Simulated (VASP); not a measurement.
# CaAu3 (I4/mmm) in VASP: further runs

Runs on CaAu3. Level: PBEsol. Tasks: single point.

All numbers are computed with VASP 6.6.1; they aren't measurements. Logs are shortened: lines on timing, memory, paths and dates and some standing lists are left out, and cuts for length are marked.

## Step 1: The cell of the first run

It takes space group I4/mmm (No. 139, tetragonal). Conventional cell: a = 4.868 Å, b = 4.868 Å, c = 7.296 Å, α = 90.00°, β = 90.00°, γ = 90.00°. Around Ca (site symmetry 4/mmm) lie 12 Au at 3.04 to 3.44 Å. Around Au (site symmetry -4m2) lie 4 Ca at 3.04 Å and 8 Au at 3.04 to 3.44 Å. Au (site symmetry 4/mmm) is surrounded by 8 Au at 3.04 Å and 4 Ca at 3.44 Å.

The cell comes from a database or a generator and needn't be the stable form of this composition.

## Step 2: Single point, PBEsol (strained and moved within a subgroup)

INCAR reads:

```
SYSTEM = CaAu3
PREC = Accurate
ENCUT = 520
EDIFF = 1E-6
ISMEAR = 0
SIGMA = 0.1
LREAL = .FALSE.
LASPH = .TRUE.
NELM = 100
ALGO = Fast
ISIF = 2
LWAVE = .FALSE.
LCHARG = .TRUE.
GGA = PS
LELF = .TRUE.
LVHAR = .TRUE.
NBANDS = 30
```

KPOINTS reads:

```
regular mesh
0
G
  10 10 10
  0 0 0
```

POSCAR reads:

```
CaAu3
1.0
    0.0000000000      3.6482430495      3.4423331451
    3.4423331451      0.0000000000      3.4423331451
    3.4423331451      3.6482430495      0.0000000000
Ca Au
1 3
Direct
    0.0000000000      0.0000000000      0.0000000000
    0.2500000000      0.2500000000      0.2500000000
    0.7500000000      0.7500000000      0.7500000000
    0.5000000000      0.5000000000      0.5000000000
```

Potentials or basis: VASP PAW PBE potentials, release 64 (Ca_sv, Au).

The run is started by

```sh
$ cat potpaw_PBE.64/Ca_sv/POTCAR potpaw_PBE.64/Au/POTCAR > POTCAR
$ mpirun -np 1 vasp_std > vasp.out
```

OUTCAR:

```text
SYSTEM = CaAu3
   PREC = Accurate
   ENCUT = 520
   EDIFF = 1E-6
   ISMEAR = 0
   LREAL = .FALSE.
   LASPH = .TRUE.
   NELM = 100
   ISIF = 2
   GGA = PS

 ion  position               nearest neighbor table
   1  0.000  0.000  0.000-   3 3.04   3 3.04   3 3.04   2 3.04   3 3.04   2 3.04   2 3.04   2 3.04

   2  0.250  0.250  0.250-   1 3.04   1 3.04   1 3.04   1 3.04   4 3.04   4 3.04   4 3.04   4 3.04
                             3 3.44   3 3.44   3 3.44   3 3.44
   3  0.750  0.750  0.750-   4 3.04   4 3.04   4 3.04   1 3.04   4 3.04   1 3.04   1 3.04   1 3.04
                             2 3.44   2 3.44   2 3.44   2 3.44
   4  0.500  0.500  0.500-   2 3.04   2 3.04   2 3.04   2 3.04   3 3.04   3 3.04   3 3.04   3 3.04

  LATTYP: Found a body centered tetragonal cell.
 ALAT       =     4.8681942200
 C/A-ratio  =     1.4988075186

  Lattice vectors:

 A1 = (   0.0000000000,  -3.6482430495,   3.4423331451)
 A2 = (   0.0000000000,  -3.6482430495,  -3.4423331451)
 A3 = (   3.4423331451,   3.6482430495,   0.0000000000)

Analysis of symmetry for initial positions (statically):
=====================================================================
 Subroutine PRICEL returns:
 Original cell was already a primitive cell.

 Routine SETGRP: Setting up the symmetry group for a
 body centered tetragonal supercell.

 Subroutine GETGRP returns: Found 16 space group operations
 (whereof 16 operations were pure point group operations)
 out of a pool of 16 trial point group operations.

The static configuration has the point symmetry D_4h.

Analysis of symmetry for dynamics (positions and initial velocities):
=====================================================================
 Subroutine PRICEL returns:
 Original cell was already a primitive cell.

 Routine SETGRP: Setting up the symmetry group for a
 body centered tetragonal supercell.

 Subroutine GETGRP returns: Found 16 space group operations
 (whereof 16 operations were pure point group operations)
 out of a pool of 16 trial point group operations.

The dynamic configuration has the point symmetry D_4h.

 Subroutine INISYM returns: Found 16 space group operations
 (whereof 16 operations are pure point group operations),
 and found     1 'primitive' translations

----------------------------------------------------------------------------------------

                                     Primitive cell

  volume of cell :      86.4609

  direct lattice vectors                    reciprocal lattice vectors
     0.000000000  3.648243050  3.442333145    -0.145250323  0.137052272  0.145250323
     3.442333145  0.000000000  3.442333145     0.145250323 -0.137052272  0.145250323
[... 96 lines left out ...]
   ISYM   =      2    0-nonsym 1-usesym 2-fastsym
   POTIM  = 0.5000    time-step for ionic-motion
   TEBEG  =    0.0;   TEEND  =   0.0 temperature during run
   PSTRESS=    0.0 pullay stress
   NELECT =      43.0000    total number of electrons
   NUPDOWN=      -1.0000    fix difference up-down
   EMIN   =  10.00;   EMAX   =-10.00  energy-range for DOS
   EFERMI =   0.00;   METHOD = LEGACY
   ISMEAR =     0;   SIGMA  =   0.10  broadening in eV -4-tet -1-fermi 0-gaus
   EFERMI_NEDOS =   21; number of points for ismear=-14 and -15
   IALGO  =     68    algorithm
   IMIX   =      4    mixing-type and parameters
     AMIX     =   0.40;   BMIX     =  1.00
     AMIX_MAG =   1.60;   BMIX_MAG =  1.00
  volume/ion in A,a.u.               =      21.62       145.87
  Fermi-wavevector in a.u.,A,eV,Ry     =   1.297053  2.451075 22.889721  1.682347
  Thomas-Fermi vector in A             =   2.428470
   LORBIT       =      0    0 simple, 1 ext, 2 COOP (PROOUT), +10 PAW based schemes
   GGA     = PS    functional components
   LHFCALC =     F    Hartree Fock is set to
   AEXX    =    0.0000 exact exchange contribution
   IVDW    =     0    specifies the selected vdW correction
   LEPSILON=     F    determine dielectric tensor
   LRPA    =     F    only Hartree local field effects (RPA)
 non-spin polarized calculation
 RMM-DIIS sequential band-by-band and
 Gauss-broadening in eV      SIGMA  =   0.10
  energy-cutoff  :      520.00
  volume of cell :       86.46
 maximum number of plane-waves:      2348
 NGX is ok and might be reduce to    40
   NGX = 19   NGY = 19   NGZ = 19

 number of electron      42.9999998 magnetization

 Free energy of the ion-electron system (eV)
  ---------------------------------------------------
  ext. energy  EPLUGINS =         0.00000000
  ---------------------------------------------------
  free energy    TOTEN  =       -15.59549537 eV

  energy without entropy =      -15.58986835  energy(sigma->0) =      -15.59268186

 E-fermi :   5.8403     XC(G=0): -11.1630

 val. band max:        5.8334950797   @ k =   0.3000   0.2000   0.1000
 cond. band min:       5.8416891713   @ k =  -0.3000   0.4000   0.2000
 fundamental gap:      0.0081940916
 Fermi energy:         5.8402852986

 k-point     1 :       0.0000    0.0000    0.0000
  band No.  band energies     occupation
      1     -34.4469      2.00000
      2     -15.5756      2.00000
      3     -15.5756      2.00000
      4     -15.5742      2.00000
      5      -1.5899      2.00000
      6       0.7883      2.00000
[... 781 lines left out ...]
     29      11.1016      0.00000
     30      12.2387      0.00000

 [... further k-points ...]

------------------------ aborting loop because EDIFF is reached ----------------------------------------

  FORCE on cell =-STRESS in cart. coord.  units (eV):
  Direction    XX          YY          ZZ          XY          YZ          ZX
  --------------------------------------------------------------------------------------
  -------------------------------------------------------------------------------------
  Total       -4.3558654     -4.2695529     -4.3558654     -0.0000000     -0.0000000      0.0000000
  in kB      -80.7170865    -79.1176574    -80.7170865     -0.0000000     -0.0000000      0.0000000
  external PRESSURE =     -80.1839435 kB  Pullay stress =       0.0000000 kB

 VOLUME and BASIS-vectors are now :
 -----------------------------------------------------------------------------
  energy-cutoff  :      520.00
  volume of cell :       86.46
      direct lattice vectors                 reciprocal lattice vectors
     0.000000000  3.648243050  3.442333145    -0.145250323  0.137052272  0.145250323
     3.442333145  0.000000000  3.442333145     0.145250323 -0.137052272  0.145250323
     3.442333145  3.648243050  0.000000000     0.145250323  0.137052272 -0.145250323

 POSITION                                       TOTAL-FORCE (eV/Angst)
 -----------------------------------------------------------------------------------
      0.00000      0.00000      0.00000         0.000000     -0.000000      0.000000
      1.72117      1.82412      1.72117         0.000000      0.000000      0.000000
      5.16350      5.47236      5.16350        -0.000000     -0.000000     -0.000000
      3.44233      3.64824      3.44233         0.000000     -0.000000      0.000000
 -----------------------------------------------------------------------------------
    total drift:                               -0.000000      0.000000      0.000000

  FREE ENERGIE OF THE ION-ELECTRON SYSTEM (eV)
  ---------------------------------------------------
  free  energy   TOTEN  =       -15.5954953749 eV

  energy  without entropy=      -15.5898683546  energy(sigma->0) =      -15.59268186
```

OSZICAR:

```text
N       E                     dE             d eps       ncg     rms          rms(c)
DAV:   1     0.300840200022E+03    0.30084E+03   -0.21300E+04  6120   0.137E+03
DAV:   2    -0.651732865627E+01   -0.30736E+03   -0.29298E+03  6728   0.329E+02
DAV:   3    -0.169590262744E+02   -0.10442E+02   -0.10251E+02  7966   0.571E+01
DAV:   4    -0.173439398445E+02   -0.38491E+00   -0.38357E+00  8594   0.865E+00
DAV:   5    -0.173487190314E+02   -0.47792E-02   -0.47785E-02  7454   0.105E+00    0.920E+00
RMM:   6    -0.156228579902E+02    0.17259E+01   -0.64545E+00  6567   0.131E+01    0.614E+00
RMM:   7    -0.156075008469E+02    0.15357E-01   -0.28192E-01  7424   0.285E+00    0.345E+00
RMM:   8    -0.155945117527E+02    0.12989E-01   -0.47355E-02  7768   0.149E+00    0.398E-01
RMM:   9    -0.155950244363E+02   -0.51268E-03   -0.14708E-02  8914   0.697E-01    0.118E-01
RMM:  10    -0.155953722244E+02   -0.34779E-03   -0.36254E-03  9747   0.252E-01    0.773E-02
RMM:  11    -0.155954669963E+02   -0.94772E-04   -0.98228E-04  9763   0.142E-01    0.443E-02
RMM:  12    -0.155954825849E+02   -0.15589E-04   -0.28632E-04 10011   0.716E-02    0.110E-02
RMM:  13    -0.155954918454E+02   -0.92605E-05   -0.96654E-05  9891   0.437E-02    0.179E-02
RMM:  14    -0.155954940394E+02   -0.21940E-05   -0.34320E-05  9483   0.261E-02    0.274E-03
RMM:  15    -0.155954951603E+02   -0.11209E-05   -0.11511E-05  8162   0.138E-02    0.206E-03
RMM:  16    -0.155954953749E+02   -0.21458E-06   -0.34241E-06  6360   0.749E-03
   1 F= -.15595495E+02 E0= -.15592682E+02  d E =-.562702E-02
```

stdout:

```text
POSCAR found type information on POSCAR CaAu
 POSCAR found :  2 types and       4 ions
 scaLAPACK will be used
 -----------------------------------------------------------------------------
|                                                                             |
|                                                                             |
|     You enforced a specific xc type in the INCAR file but a different       |
|     I HOPE YOU KNOW WHAT YOU ARE DOING!                                     |
|                                                                             |
 -----------------------------------------------------------------------------

 LDA part: xc-table for (Slater+PW92), standard interpolation
 POSCAR, INCAR and KPOINTS ok, starting setup
 FFT: planning ... GRIDC
 FFT: planning ... GRID_SOFT
 FFT: planning ... GRID
 WAVECAR not read
 entering main loop
WARNING in EDDRMM: call to ZHEGV failed, returncode =   8  4     18
WARNING in EDDRMM: call to ZHEGV failed, returncode =   8  4     18
WARNING in EDDRMM: call to ZHEGV failed, returncode =   6  3     14
WARNING in EDDRMM: call to ZHEGV failed, returncode =   8  4      5
WARNING in EDDRMM: call to ZHEGV failed, returncode =   8  4     13
WARNING in EDDRMM: call to ZHEGV failed, returncode =   8  4      6
WARNING in EDDRMM: call to ZHEGV failed, returncode =   6  3     17
WARNING in EDDRMM: call to ZHEGV failed, returncode =   6  3     18
WARNING in EDDRMM: call to ZHEGV failed, returncode =   6  3     17
WARNING in EDDRMM: call to ZHEGV failed, returncode =   8  4      7
```

It took 2.3 min on 1 thread of Intel Xeon 6975P-C (Granite Rapids), shared host; peak memory 0.4 GiB.

Results:

| Item | Value |
| --- | --- |
| Free energy | -15.5955 eV |
| Pressure | -8.0 GPa |
| Band gap on the k mesh | none (metal or under the smearing width) |

Caveat: the PAW data sets were made with another functional, which shifts forces and pressure a little.

## Step 3: Single point, PBEsol (strained and moved within the space group)

INCAR reads:

```
SYSTEM = CaAu3
  PREC = Accurate
  ENCUT = 520
  EDIFF = 1E-6
  ISMEAR = 0
  SIGMA = 0.1
  LREAL = .FALSE.
  LASPH = .TRUE.
  NELM = 100
  ALGO = Normal
  ISIF = 2
  LWAVE = .FALSE.
  LCHARG = .FALSE.
  GGA = PS
  NBANDS = 30
```

KPOINTS is that of step 2.

POSCAR reads:

```
CaAu3
1.0
    0.0000000000      3.4864321830      3.4864321830
    3.4864321830      0.0000000000      3.4864321830
    3.4864321830      3.4864321830      0.0000000000
Ca Au
1 3
Direct
    0.0000000000      0.0000000000      0.0000000000
    0.2500000000      0.2500000000      0.2500000000
    0.7500000000      0.7500000000      0.7500000000
    0.5000000000      0.5000000000      0.5000000000
```

Potentials or basis: VASP PAW PBE potentials, release 64 (Ca_sv, Au).

The run is started by

```sh
$ cat potpaw_PBE.64/Ca_sv/POTCAR potpaw_PBE.64/Au/POTCAR > POTCAR
$ mpirun -np 1 vasp_std > vasp.out
```

It took 44 s on 1 thread of Intel Xeon 6975P-C (Granite Rapids), shared host; peak memory 0.29 GiB.

It converged, with:

| Quantity | Value |
| --- | --- |
| Free energy | -15.6726 eV |
| Pressure | -6.9 GPa |
| Band gap on the k mesh | none (metal or under the smearing width) |

Levels at points of the mesh, in eV from the Fermi level:
| k point | band 19 | band 20 | band 21 | band 22 | band 23 | band 24 |
| --- | --- | --- | --- | --- | --- | --- |
| (0.00, 0.00, 0.00) | -2.69 | -2.69 | 1.62 | 2.38 | 2.38 | 2.38 |
| (0.50, 0.00, 0.00) | -2.49 | -2.49 | -1.92 | 1.82 | 1.82 | 2.51 |
| (0.50, 0.50, 0.00) | -2.51 | -2.03 | -1.98 | 0.17 | 0.37 | 0.37 |

Caveat: the PAW data sets were made with another functional, which shifts forces and pressure a little.

## Step 4: Single point, PBEsol (Au replaced by Os, lengths x 1.025, strained and moved within the space group)

INCAR reads:

```
PREC = Accurate
ENCUT = 520
EDIFF = 1E-6
ISMEAR = 0
SIGMA = 0.1
LREAL = False
LASPH = True
NELM = 100
ALGO = Fast
ISIF = 2
LWAVE = False
LCHARG = False
GGA = PS
NBANDS = 25
```

KPOINTS reads:

```
regular mesh
0
Gamma
  4 4 4
```

POSCAR reads:

```
CaOs3
1.0
    0.0000000000      3.4799866388      3.4799866388
    3.4799866388      0.0000000000      3.4799866388
    3.4799866388      3.4799866388      0.0000000000
Ca Os
1 3
Direct
    0.0000000000      0.0000000000      0.0000000000
    0.2500000000      0.2500000000      0.2500000000
    0.7500000000      0.7500000000      0.7500000000
    0.5000000000      0.5000000000      0.5000000000
```

Potentials or basis: VASP PAW PBE potentials, release 64 (Ca_sv, Os).

The run is started by

```sh
$ cat potpaw_PBE.64/Ca_sv/POTCAR potpaw_PBE.64/Os/POTCAR > POTCAR
$ mpirun -np 1 vasp_std > vasp.out
```

OUTCAR:

```text
PREC = Accurate
   ENCUT = 520
   EDIFF = 1E-6
   ISMEAR = 0
   LREAL = False
   LASPH = True
   NELM = 100
   ISIF = 2
   GGA = PS

 ion  position               nearest neighbor table
   1  0.000  0.000  0.000-   3 3.01   3 3.01   3 3.01   2 3.01   3 3.01   2 3.01   2 3.01   2 3.01

   2  0.250  0.250  0.250-   1 3.01   1 3.01   1 3.01   1 3.01   4 3.01   4 3.01   4 3.01   4 3.01

   3  0.750  0.750  0.750-   4 3.01   4 3.01   4 3.01   1 3.01   4 3.01   1 3.01   1 3.01   1 3.01

[... 409 lines left out ...]
  Direction    XX          YY          ZZ          XY          YZ          ZX
  --------------------------------------------------------------------------------------
  -------------------------------------------------------------------------------------
  Total      -18.1210380    -18.1210380    -18.1210380      0.0000000      0.0000000     -0.0000000
  in kB     -344.4537582   -344.4537582   -344.4537582      0.0000000      0.0000000     -0.0000000
  external PRESSURE =    -344.4537582 kB  Pullay stress =       0.0000000 kB

 VOLUME and BASIS-vectors are now :
 -----------------------------------------------------------------------------
  energy-cutoff  :      520.00
  volume of cell :       84.29
      direct lattice vectors                 reciprocal lattice vectors
     0.000000000  3.479986639  3.479986639    -0.143678713  0.143678713  0.143678713
     3.479986639  0.000000000  3.479986639     0.143678713 -0.143678713  0.143678713
     3.479986639  3.479986639  0.000000000     0.143678713  0.143678713 -0.143678713

 POSITION                                       TOTAL-FORCE (eV/Angst)
 -----------------------------------------------------------------------------------
      0.00000      0.00000      0.00000        -0.000000     -0.000000     -0.000000
      1.73999      1.73999      1.73999        -0.000000     -0.000000     -0.000000
      5.21998      5.21998      5.21998         0.000000      0.000000      0.000000
      3.47999      3.47999      3.47999        -0.000000     -0.000000     -0.000000
 -----------------------------------------------------------------------------------
    total drift:                               -0.000000      0.000000      0.000000

  FREE ENERGIE OF THE ION-ELECTRON SYSTEM (eV)
  ---------------------------------------------------
  free  energy   TOTEN  =       -32.2834053521 eV

  energy  without entropy=      -32.2449864572  energy(sigma->0) =      -32.26419590
```

OSZICAR:

```text
N       E                     dE             d eps       ncg     rms          rms(c)
DAV:   1     0.232903402848E+03    0.23290E+03   -0.15820E+04   400   0.129E+03
DAV:   2    -0.166043288466E+02   -0.24951E+03   -0.23590E+03   412   0.389E+02
DAV:   3    -0.357448756851E+02   -0.19141E+02   -0.17527E+02   623   0.786E+01
[... 12 lines left out ...]
RMM:  16    -0.322833950659E+02   -0.23545E-04   -0.25452E-04   681   0.487E-02    0.574E-03
RMM:  17    -0.322834012142E+02   -0.61482E-05   -0.72685E-05   599   0.267E-02    0.402E-03
RMM:  18    -0.322834034515E+02   -0.22373E-05   -0.30154E-05   515   0.176E-02    0.151E-03
RMM:  19    -0.322834049924E+02   -0.15410E-05   -0.14318E-05   442   0.119E-02    0.203E-03
RMM:  20    -0.322834053521E+02   -0.35969E-06   -0.53505E-06   371   0.848E-03
   1 F= -.32283405E+02 E0= -.32264196E+02  d E =-.384189E-01
```

Wall time 19 s (1 thread of Intel Xeon 6975P-C (Granite Rapids), shared host); peak memory 0.23 GiB.

What came out:

```yaml
Free_energy: -32.2834 eV
Pressure: -34.4 GPa
Band_gap_on_the_k_mesh: none (metal or under the smearing width)
```

Caveat: the k mesh is coarse (spacing up to 0.39 Å⁻¹), so the values aren't converged; the cell as given lies far from equilibrium; so large a pressure means that the cell lies far from this level's equilibrium, or that cutoff or potentials fall short; the potentials were made for another functional, which shifts forces and pressure.

## Step 5: The runs side by side

```csv
potentials or basis,cell,k mesh,mesh quality,gap on the mesh (eV),pressure (GPa)
"VASP PAW PBE potentials, release 64 (Ca_sv, Au)",strained and moved within a subgroup,10 × 10 × 10,not flagged,none,-8.0
"VASP PAW PBE potentials, release 64 (Ca_sv, Au)",strained and moved within the space group,10 × 10 × 10,not flagged,none,-6.9
"VASP PAW PBE potentials, release 64 (Ca_sv, Os)","Au replaced by Os, lengths x 1.025, strained and moved within the space group",4 × 4 × 4,coarse,none,-34.4
```

Alike in all rows: task single point; level PBEsol; no spin polarisation; cutoff (eV) 520; smearing gaussian 0.1 eV.

Caveats: some runs use coarse meshes; the PAW data sets were made with another functional, which shifts forces and pressure a little (some runs); the cell as given lies far from equilibrium (some runs); so large a pressure means that the cell lies far from this level's equilibrium, or that cutoff or potentials fall short (some runs); the potentials were made for another functional, which shifts forces and pressure (some runs).

Total energies depend on the potentials used, so only differences within one code and one set of settings carry meaning.
